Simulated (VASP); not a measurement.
# A VASP study of Si3N4 (LDA): structure first, properties next, part 2 of 7

Wanted: the relaxed cell of Si3N4 and its properties. The start is a cell from a database of measured crystal structures.

VASP 6.6.1; LDA; plane waves and PAW (Si, N).

So far, gap on the k-mesh (eV): step 2 (relaxing cell and atoms (LDA)) 4.23. The relaxed cell has a = 7.577, c = 2.893 Å (conventional setting).

### 3. Second relaxation

The basis stayed that of the start cell while the cell moved. A rerun from the cell reached resets it; the error of the finite cutoff stays.

Contents of INCAR:

```
SYSTEM = Si3N4
PREC = Accurate
ENCUT = 520
EDIFF = 1E-06
NELM = 100
ISMEAR = 0
SIGMA = 0.05
LREAL = .FALSE.
ALGO = Normal
GGA = CA
NBANDS = 46
LORBIT = 11
LWAVE = .FALSE.
LCHARG = .FALSE.
KPAR = 8
IBRION = 2
NSW = 60
ISIF = 3
EDIFFG = -0.01
```

Contents of POSCAR:

```
Si3N4
1.0
    7.5771658243      0.0000000015      0.0000000000
   -3.7885829134      6.5620180918      0.0000000000
    0.0000000000      0.0000000000      2.8929258871
Si N
6 8
Direct
    0.7674982124      0.1739084410      0.2500000000
    0.5935897713      0.7674982124      0.7500000000
    0.8260915590      0.5935897713      0.2500000000
    0.2325017876      0.8260915590      0.7500000000
    0.4064102287      0.2325017876      0.2500000000
    0.1739084410      0.4064102287      0.7500000000
    0.0295514522      0.3302420085      0.2500000000
    0.6993094437      0.0295514522      0.7500000000
    0.6697579915      0.6993094437      0.2500000000
    0.9704485478      0.6697579915      0.7500000000
    0.3006905563      0.9704485478      0.2500000000
    0.3302420085      0.3006905563      0.7500000000
    0.6666666667      0.3333333333      0.2500000000
    0.3333333333      0.6666666667      0.7500000000
```

Contents of KPOINTS:

```
Automatic mesh
0
Gamma
4 4 9
0 0 0
```

PAW data sets: Si and N (LDA family, release 64).

Command:

```bash
$ mpirun -np 8 vasp_std
```

Output:

```text
[banner, memory and clock lines left out]
running    8 mpi-ranks, on    1 nodes
 distrk:  each k-point on    1 cores,    8 groups
 distr:  one band on    1 cores,    1 groups

 POSCAR found type information on POSCAR SiN
 POSCAR found :  2 types and      14 ions
 [... a notice as in an earlier step ...]

 LDA part: xc-table for (Slater(with rela. corr.)+CA(PZ))
 , standard interpolation
 POSCAR, INCAR and KPOINTS ok, starting setup
 FFT: planning ... GRIDC
 FFT: planning ... GRID_SOFT
 FFT: planning ... GRID
 WAVECAR not read
 entering main loop
       N       E                     dE             d eps       ncg     rms          rms(c)
DAV:   1     0.264076626386E+03    0.26408E+03   -0.31959E+04  1840   0.129E+03
DAV:   2    -0.123384772922E+03   -0.38746E+03   -0.36642E+03  2368   0.263E+02
DAV:   3    -0.144614814977E+03   -0.21230E+02   -0.21091E+02  2352   0.645E+01
DAV:   4    -0.144907251025E+03   -0.29244E+00   -0.29162E+00  2328   0.813E+00
DAV:   5    -0.144913814331E+03   -0.65633E-02   -0.65594E-02  2260   0.118E+00    0.304E+01
DAV:   6    -0.127062999514E+03    0.17851E+02   -0.62301E+01  2188   0.310E+01    0.144E+01
DAV:   7    -0.126737753672E+03    0.32525E+00   -0.30513E+00  2392   0.638E+00    0.615E+00
DAV:   8    -0.126570767652E+03    0.16699E+00   -0.18648E-01  2218   0.199E+00    0.229E+00
DAV:   9    -0.126537801279E+03    0.32966E-01   -0.36496E-02  2312   0.909E-01    0.284E-01
DAV:  10    -0.126538226400E+03   -0.42512E-03   -0.30535E-03  2290   0.251E-01    0.167E-01
DAV:  11    -0.126538271956E+03   -0.45555E-04   -0.37244E-04  2152   0.975E-02    0.399E-02
DAV:  12    -0.126538272363E+03   -0.40706E-06   -0.34316E-05  2360   0.254E-02    0.170E-02
DAV:  13    -0.126538272078E+03    0.28514E-06   -0.61393E-06  2112   0.129E-02
   1 F= -.12653827E+03 E0= -.12653827E+03  d E =-.126538E+03
 curvature:   0.00 expect dE= 0.000E+00 dE for cont linesearch  0.000E+00
 trial: gam= 0.00000 g(F)=  0.447E-04 g(S)=  0.247E-04 ort = 0.000E+00 (trialstep = 0.100E+01)
 search vector abs. value=  0.694E-04
 reached required accuracy - stopping structural energy minimisation
```

Wall time 39 s (8 MPI ranks of AMD EPYC 7R43, shared host); peak memory 2 GiB; 5 min of CPU time.

Parts of OUTCAR (step 3):

```text
  LATTYP: Found a hexagonal cell.
 ALAT       =     7.5771658243
 C/A-ratio  =     0.3817952456

 Found     20 irreducible k-points:

   dimension x,y,z NGX =    56 NGY =   56 NGZ =   24
   dimension x,y,z NGXF=   112 NGYF=  112 NGZF=   48

   ENCUT  =  520.0 eV  38.22 Ry    6.18 a.u.  14.09 14.09  5.38*2*pi/ulx,y,z

   NELECT =      64.0000    total number of electrons

 E-fermi :   6.9745

 k-point     1 :       0.0000    0.0000    0.0000
  band No.  band energies     occupation
    ...
     28       5.4223      2.00000
     29       5.4223      2.00000
     30       6.2712      2.00000
     31       6.3725      2.00000
     32       6.5504      2.00000
     33      10.9606      0.00000
     34      11.4351      0.00000
     35      11.5986      0.00000
     36      11.5986      0.00000
     37      11.9335      0.00000
    ...

 k-point     2 :       0.2500    0.0000    0.0000
  band No.  band energies     occupation
    ...
     28       5.1389      2.00000
     29       5.3718      2.00000
     30       6.1935      2.00000
     31       6.3288      2.00000
     32       6.5324      2.00000
     33      11.1098      0.00000
     34      11.4463      0.00000
     35      11.6207      0.00000
     36      11.7013      0.00000
     37      12.1245      0.00000
    ...

  Total        0.0482452      0.0482452     -0.0501489     -0.0000000      0.0000000      0.0000000
  in kB        0.5373821      0.5373821     -0.5585860     -0.0000001      0.0000000      0.0000000
  external PRESSURE =       0.1720594 kB  Pullay stress =       0.0000000 kB

  energy-cutoff  :      520.00
  volume of cell :      143.84
      direct lattice vectors                 reciprocal lattice vectors
     7.577165824  0.000000001  0.000000000     0.131975467  0.076196072  0.000000000
    -3.788582913  6.562018092  0.000000000    -0.000000000  0.152392143  0.000000000
     0.000000000  0.000000000  2.892925887     0.000000000  0.000000000  0.345670798

 POSITION                                       TOTAL-FORCE (eV/Angst)
 -----------------------------------------------------------------------------------
      5.15659      1.14119      0.72323         0.005484     -0.007603      0.000000
      1.59000      5.03634      2.16969         0.009326      0.000948      0.000000
      4.01057      3.89515      0.72323         0.003842      0.008551      0.000000
     -1.36801      5.42083      2.16969        -0.005484      0.007603      0.000000
      2.19859      1.52568      0.72323        -0.009326     -0.000948      0.000000
     -0.22199      2.66687      2.16969        -0.003842     -0.008551      0.000000
     -1.02723      2.16705      0.72323         0.001369     -0.008047      0.000000
      5.18683      0.19392      2.16969         0.007653     -0.002838     -0.000000
      2.42548      4.58888      0.72323         0.006284      0.005209      0.000000
      4.81582      4.39496      2.16969        -0.001369      0.008047     -0.000000
     -1.39824      6.36810      0.72323        -0.007653      0.002838     -0.000000
      1.36311      1.97314      2.16969        -0.006284     -0.005209      0.000000
      3.78858      2.18734      0.72323        -0.000000      0.000000     -0.000000
     -0.00000      4.37468      2.16969        -0.000000      0.000000     -0.000000
 -----------------------------------------------------------------------------------
    total drift:                                0.000000     -0.000000      0.000000

  FREE ENERGIE OF THE ION-ELECTRON SYSTEM (eV)
  ---------------------------------------------------
  free  energy   TOTEN  =      -126.5382720776 eV

  energy  without entropy=     -126.5382720776  energy(sigma->0) =     -126.53827208

 total charge
# of ion       s       p       d       tot
------------------------------------------
    1        0.684   1.001   0.000   1.685
    2        0.684   1.001   0.000   1.685
    3        0.684   1.001   0.000   1.685
    4        0.684   1.001   0.000   1.685
    5        0.684   1.001   0.000   1.685
    6        0.684   1.001   0.000   1.685
    7        1.209   2.712   0.000   3.921
    8        1.209   2.712   0.000   3.921
    9        1.209   2.712   0.000   3.921
   10        1.209   2.712   0.000   3.921
   11        1.209   2.712   0.000   3.921
   12        1.209   2.712   0.000   3.921
   13        1.213   2.725   0.000   3.938
   14        1.213   2.725   0.000   3.938
--------------------------------------------------
tot         13.786  27.723   0.000  41.509

[... 5 parts as in an earlier step ...]

[... 6 further parts left out ...]
```

CONTCAR:

```
Si3N4
   1.00000000000000
     7.5771658242999997    0.0000000015000000    0.0000000000000000
    -3.7885829134000000    6.5620180917999997    0.0000000000000000
     0.0000000000000000    0.0000000000000000    2.8929258871000001
  Si              N
     6     8
Direct
     0.7674982123999996    0.1739084410000018    0.2500000000000000
     0.5935897713000031    0.7674982123999996    0.7500000000000000
     0.8260915589999982    0.5935897713000031    0.2500000000000000
     0.2325017876000004    0.8260915589999982    0.7500000000000000
     0.4064102286999969    0.2325017876000004    0.2500000000000000
     0.1739084410000018    0.4064102286999969    0.7500000000000000
     0.0295514522000033    0.3302420085000008    0.2500000000000000
     0.6993094437000025    0.0295514522000033    0.7500000000000000
     0.6697579914999992    0.6993094437000025    0.2500000000000000
     0.9704485477999967    0.6697579914999992    0.7500000000000000
     0.3006905562999975    0.9704485477999967    0.2500000000000000
     0.3302420085000008    0.3006905562999975    0.7500000000000000
     0.6666666667000030    0.3333333332999970    0.2500000000000000
     0.3333333332999970    0.6666666667000030    0.7500000000000000
```

Little changed from the start: no atom moved by 0.005 Å and no cell edge by 0.1 %.

Numbers from this step:

```
free energy (TOTEN)             : -126.5383 eV
Fermi energy                    : 6.974 eV
pressure                        : 0.01721 GPa
SCF cycles over all ionic steps : 13
least direct gap on the k-mesh  : 4.410 eV
```

It ends with a largest force of 0.009 eV/Å and a pressure of 0.02 GPa. The volume moved by under 0.01 %: the run met its threshold at the first step.

### 4. Density, ELF and potential (LDA)

The relaxed cell gets a fresh self-consistent run, on a basis set for its own volume, to fix the density and to check the remaining stress.

Changes to INCAR since step 3:

```diff
@@ -13,7 +13,5 @@
 LWAVE = .FALSE.
-LCHARG = .FALSE.
-KPAR = 8
-IBRION = 2
-NSW = 60
-ISIF = 3
-EDIFFG = -0.01
+LCHARG = .TRUE.
+ISIF = 2
+LELF = .TRUE.
+LVHAR = .TRUE.
```

POSCAR is that of step 3.

KPOINTS is that of step 3.

Command:

```bash
$ mpirun -np 8 vasp_std
```

Output:

```text
[banner, memory and clock lines left out]
running    8 mpi-ranks, on    1 nodes
 distrk:  each k-point on    8 cores,    1 groups
 distr:  one band on    1 cores,    8 groups

 POSCAR found type information on POSCAR SiN
 POSCAR found :  2 types and      14 ions
 [... a notice as in an earlier step ...]

 LDA part: xc-table for (Slater(with rela. corr.)+CA(PZ))
 , standard interpolation
|                                                                             |
|           W    W    AA    RRRRR   N    N  II  N    N   GGGG   !!!           |
|           W    W   A  A   R    R  NN   N  II  NN   N  G    G  !!!           |
|           W    W  A    A  R    R  N N  N  II  N N  N  G       !!!           |
|           W WW W  AAAAAA  RRRRR   N  N N  II  N  N N  G  GGG   !            |
|           WW  WW  A    A  R   R   N   NN  II  N   NN  G    G                |
|           W    W  A    A  R    R  N    N  II  N    N   GGGG   !!!           |
|                                                                             |
|     The number of bands has been changed from the values supplied in        |
|     The orbitals not found in the WAVECAR file will be initialized with     |
|     random numbers, which is usually adequate. For correlated               |
|     calculations, however, you should redo the groundstate calculation.     |
|     I found NBANDS = 46. Now, NBANDS = 48.                                  |
|                                                                             |

 POSCAR, INCAR and KPOINTS ok, starting setup
 FFT: planning ... GRIDC
 FFT: planning ... GRID_SOFT
 FFT: planning ... GRID
 WAVECAR not read
 entering main loop
       N       E                     dE             d eps       ncg     rms          rms(c)
DAV:   1     0.246981780039E+03    0.24698E+03   -0.31469E+04  1936   0.123E+03
DAV:   2    -0.124955166027E+03   -0.37194E+03   -0.35271E+03  2464   0.254E+02
DAV:   3    -0.144658136402E+03   -0.19703E+02   -0.19564E+02  2480   0.599E+01
DAV:   4    -0.144908474196E+03   -0.25034E+00   -0.24968E+00  2456   0.734E+00
DAV:   5    -0.144913867185E+03   -0.53930E-02   -0.53906E-02  2416   0.104E+00    0.304E+01
DAV:   6    -0.127041892549E+03    0.17872E+02   -0.58442E+01  2352   0.297E+01    0.146E+01
DAV:   7    -0.126740845584E+03    0.30105E+00   -0.33037E+00  2480   0.639E+00    0.614E+00
DAV:   8    -0.126573831857E+03    0.16701E+00   -0.20023E-01  2368   0.199E+00    0.238E+00
DAV:   9    -0.126537792486E+03    0.36039E-01   -0.39733E-02  2440   0.919E-01    0.292E-01
DAV:  10    -0.126538222149E+03   -0.42966E-03   -0.26902E-03  2384   0.225E-01    0.161E-01
DAV:  11    -0.126538279374E+03   -0.57225E-04   -0.33792E-04  2312   0.899E-02    0.339E-02
DAV:  12    -0.126538271738E+03    0.76359E-05   -0.27430E-05  2496   0.217E-02    0.175E-02
DAV:  13    -0.126538272096E+03   -0.35823E-06   -0.50165E-06  2264   0.103E-02
   1 F= -.12653827E+03 E0= -.12653827E+03  d E =-.234027E-12
```

Run time: 48 s. Hardware: 8 MPI ranks; peak memory 0.9 GiB.

Parts of OUTCAR (step 4):

```text
 Found     20 irreducible k-points:

   k-points           NKPTS =     20   k-points in BZ     NKDIM =     20   number of bands    NBANDS=     48

   NELECT =      64.0000    total number of electrons

 E-fermi :   6.9654

 k-point     1 :       0.0000    0.0000    0.0000
  band No.  band energies     occupation
    ...
     28       5.4223      2.00000
     29       5.4223      2.00000
     30       6.2711      2.00000
     31       6.3726      2.00000
     32       6.5503      2.00000
     33      10.9607      0.00000
     34      11.4352      0.00000
     35      11.5987      0.00000
     36      11.5987      0.00000
     37      11.9336      0.00000
    ...

 k-point     2 :       0.2500    0.0000    0.0000
  band No.  band energies     occupation
    ...
     28       5.1389      2.00000
     29       5.3718      2.00000
     30       6.1936      2.00000
     31       6.3287      2.00000
     32       6.5323      2.00000
     33      11.1098      0.00000
     34      11.4464      0.00000
     35      11.6207      0.00000
     36      11.7014      0.00000
     37      12.1246      0.00000
    ...

  Total        0.0442065      0.0442065     -0.0515026     -0.0000000     -0.0000000      0.0000000
  in kB        0.4923971      0.4923971     -0.5736647     -0.0000001     -0.0000000      0.0000000
  external PRESSURE =       0.1370432 kB  Pullay stress =       0.0000000 kB

 POSITION                                       TOTAL-FORCE (eV/Angst)
 -----------------------------------------------------------------------------------
      5.15659      1.14119      0.72323         0.005345     -0.007493     -0.000000
      1.59000      5.03634      2.16969         0.009161      0.000883     -0.000000
      4.01057      3.89515      0.72323         0.003816      0.008375     -0.000000
     -1.36801      5.42083      2.16969        -0.005345      0.007493     -0.000000
      2.19859      1.52568      0.72323        -0.009161     -0.000883     -0.000000
     -0.22199      2.66687      2.16969        -0.003816     -0.008375      0.000000
     -1.02723      2.16705      0.72323         0.001400     -0.008030     -0.000000
      5.18683      0.19392      2.16969         0.007654     -0.002802     -0.000000
      2.42548      4.58888      0.72323         0.006254      0.005228      0.000000
      4.81582      4.39496      2.16969        -0.001400      0.008030      0.000000
     -1.39824      6.36810      0.72323        -0.007654      0.002802      0.000000
      1.36311      1.97314      2.16969        -0.006254     -0.005228     -0.000000
      3.78858      2.18734      0.72323        -0.000000     -0.000000     -0.000000
     -0.00000      4.37468      2.16969         0.000000     -0.000000      0.000000
 -----------------------------------------------------------------------------------
    total drift:                                0.000000     -0.000000      0.000000

  FREE ENERGIE OF THE ION-ELECTRON SYSTEM (eV)
  ---------------------------------------------------
  free  energy   TOTEN  =      -126.5382720963 eV

  energy  without entropy=     -126.5382720963  energy(sigma->0) =     -126.53827210

[... 9 parts as in an earlier step ...]

[... 5 further parts left out ...]
```

This step gave:

```yaml
scf_cycles: 13
bands: 48
fermi_energy: 6.965 eV
pressure: 0.01370 GPa
```

Valence electrons inside each PAW sphere by angular momentum. Sphere charges, by row:

| atom | s (e) | p (e) | d (e) | tot (e) |
| --- | --- | --- | --- | --- |
| Si1 | 0.684 | 1.001 | 0 | 1.685 |
| Si2 | 0.684 | 1.001 | 0 | 1.685 |
| Si3 | 0.684 | 1.001 | 0 | 1.685 |
| Si4 | 0.684 | 1.001 | 0 | 1.685 |
| Si5 | 0.684 | 1.001 | 0 | 1.685 |
| Si6 | 0.684 | 1.001 | 0 | 1.685 |
| N7 | 1.209 | 2.712 | 0 | 3.921 |
| N8 | 1.209 | 2.712 | 0 | 3.921 |
| N9 | 1.209 | 2.712 | 0 | 3.921 |
| N10 | 1.209 | 2.712 | 0 | 3.921 |
| N11 | 1.209 | 2.712 | 0 | 3.921 |
| N12 | 1.209 | 2.712 | 0 | 3.921 |
| N13 | 1.213 | 2.725 | 0 | 3.938 |
| N14 | 1.213 | 2.725 | 0 | 3.938 |

ELF in the ab plane at fractional z = 0.250, with atoms of Si and N within 0.2 Å of it. It is the smooth field of the valence electrons, not physical close to the nuclei.

Values, 11 rows by 16 columns, each cell a mean:
```
0.01 0.14 0.59 0.80 0.50 0.59 0.72 0.30 0.04 0.06 0.08 0.07 0.08 0.09 0.06 0.02
0.03 0.10 0.45 0.68 0.64 0.45 0.18 0.04 0.03 0.10 0.28 0.49 0.61 0.54 0.22 0.05
0.09 0.05 0.12 0.19 0.12 0.06 0.05 0.05 0.15 0.53 0.66 0.66 0.83 0.65 0.24 0.16
0.14 0.05 0.03 0.04 0.06 0.08 0.06 0.07 0.45 0.76 0.50 0.67 0.83 0.35 0.16 0.26
0.08 0.05 0.05 0.05 0.06 0.06 0.04 0.12 0.57 0.75 0.72 0.62 0.32 0.09 0.15 0.20
0.38 0.54 0.44 0.20 0.07 0.03 0.03 0.06 0.14 0.19 0.33 0.63 0.76 0.47 0.15 0.12
0.72 0.69 0.71 0.35 0.07 0.08 0.15 0.15 0.25 0.53 0.65 0.68 0.77 0.38 0.23 0.64
0.43 0.68 0.56 0.12 0.10 0.22 0.19 0.19 0.76 0.82 0.45 0.67 0.73 0.36 0.73 0.79
0.76 0.52 0.12 0.08 0.19 0.15 0.10 0.25 0.63 0.67 0.75 0.68 0.26 0.38 0.81 0.82
0.25 0.06 0.04 0.18 0.45 0.70 0.76 0.45 0.14 0.19 0.25 0.14 0.11 0.20 0.33 0.35
0.01 0.04 0.26 0.65 0.77 0.68 0.82 0.59 0.09 0.12 0.23 0.24 0.18 0.10 0.04 0.02
```
Columns run along a (7.6 Å), rows up along b (7.6 Å). Atoms in or near the plane, at fractional coordinates: Si at (0.77, 0.17), Si at (0.83, 0.59), Si at (0.41, 0.23), N at (0.03, 0.33), N at (0.67, 0.70), N at (0.30, 0.97), N at (0.67, 0.33).

Electrostatic potential energy in the ab plane at fractional z = 0.250, with atoms of Si and N within 0.2 Å of it. With pseudopotentials it is smooth inside the atoms' cores, unlike the true potential.

Ten even steps from '_' (-80 eV) to '@' (5 eV), each cell a mean:
```
@@@@@@@@%%======%%@@@@@@@@@@@@@@@@@@@@@@@@
@@@@@@@@%%====##@@@@@@@@@@@@@@@@@@@@@@@@@@
@@@@@@@@%%%%%%@@@@@@@@@@@@@@@@@@@@@@@@@@@@
@@@@@@@@@@@@@@@@@@@@@@@@@@@@%%%%@@@@@@@@@@
@@@@@@@@@@@@@@@@@@@@@@@@@@##====%%@@@@%%@@
@@@@@@@@@@@@@@@@@@@@@@@@##======%%##**##%%
@@@@@@@@@@@@@@@@@@@@@@@@**--==****::..==%%
@@@@@@@@@@@@@@@@@@@@@@@@%%**####::____--%%
@@@@@@@@@@@@@@@@@@@@@@@@@@@@%%++____..**@@
@@@@@@@@@@@@@@@@@@@@@@@@@@@@%%++::--**%%@@
@@@@@@@@@@@@@@@@@@@@@@@@@@@@%%%%##%%@@@@@@
%%**##%%@@@@@@@@@@@@@@@@@@%%**++%%@@@@@@@@
==--++%%@@@@@@@@%%####%%%%====--%%@@@@@@##
====##@@@@@@@@##==::==##**--==++%%%%%%%%==
++##@@@@@@@@%%--____::##**++**##==--**##++
@@@@@@@@@@%%**..____++%%%%%%##::____++%%%%
@@@@@@@@@@%%**::::++%%@@@@%%==____..**@@@@
@@@@@@@@@@%%##**##%%@@@@@@##==__::**%%@@@@
@@@@@@@@@@@@##**%%@@@@@@@@%%****##%%@@@@@@
@@@@@@@@@@##----**@@@@@@@@@@%%%%@@@@@@@@@@
```
Columns run along a (7.6 Å; values clipped at the 3rd and 97th percentile), rows up along b (7.6 Å). Atoms in or near the plane, at fractional coordinates: Si at (0.77, 0.17), Si at (0.83, 0.59), Si at (0.41, 0.23), N at (0.03, 0.33), N at (0.67, 0.70), N at (0.30, 0.97), N at (0.67, 0.33).

Valence density in the ab plane at fractional z = 0.250, with atoms of Si and N within 0.2 Å of it. It is the smooth field of the valence electrons, not physical close to the nuclei.

Values in e/Å³, 11 rows by 16 columns, each cell a mean:
```
0.0 0.0 0.3 1.4 3.2 2.6 0.8 0.1 0.1 0.1 0.1 0.1 0.1 0.1 0.0 0.0
0.0 0.1 0.3 0.8 0.9 0.4 0.1 0.1 0.1 0.1 0.2 0.4 0.4 0.2 0.1 0.0
0.1 0.1 0.1 0.2 0.1 0.1 0.1 0.1 0.2 0.6 1.8 2.6 1.3 0.4 0.2 0.2
0.2 0.1 0.1 0.1 0.1 0.1 0.1 0.1 0.4 1.6 3.2 2.6 1.1 0.3 0.2 0.3
0.1 0.1 0.1 0.1 0.1 0.1 0.1 0.1 0.3 0.7 0.9 0.7 0.3 0.0 0.2 0.2
0.2 0.4 0.3 0.2 0.1 0.1 0.1 0.1 0.1 0.2 0.3 0.7 0.8 0.4 0.2 0.1
2.0 2.3 1.0 0.3 0.1 0.1 0.1 0.2 0.2 0.6 1.8 2.6 1.3 0.3 0.2 0.6
3.4 2.1 0.5 0.1 0.1 0.3 0.2 0.2 0.7 1.9 3.3 2.6 0.9 0.4 0.8 2.2
0.8 0.3 0.1 0.1 0.2 0.2 0.0 0.3 0.6 0.9 1.0 0.7 0.2 0.3 0.8 1.1
0.1 0.0 0.0 0.1 0.3 0.7 0.7 0.4 0.2 0.2 0.3 0.2 0.1 0.2 0.2 0.1
0.0 0.0 0.1 0.4 1.7 2.7 1.5 0.4 0.1 0.1 0.2 0.3 0.2 0.1 0.0 0.0
```
Columns run along a (7.6 Å), rows up along b (7.6 Å). Atoms in or near the plane, at fractional coordinates: Si at (0.77, 0.17), Si at (0.83, 0.59), Si at (0.41, 0.23), N at (0.03, 0.33), N at (0.67, 0.70), N at (0.30, 0.97), N at (0.67, 0.33).

In this run the pressure is 0.01 GPa, small enough to go on.

[end of part 2 of 7]

[Lines on the potential files, build, host, timing and source positions are cut from VASP's logs without a mark.]

[Logs are printed without paths, hosts, clocks, repeated set-up lines and the standing remarks that a program may print on its own settings, such as how far it seeks lower states.]

[Hosts, paths, dates, database ids (printed as entryN), source tags and the programs' standing remarks are cut or masked in the printed files.]

[A measured line is paired with the nearest computed mode of its activity, which favours agreement.]

[In band tables of VASP the shares of atoms and orbitals are scaled to a sum of 1 inside the atoms' spheres.]
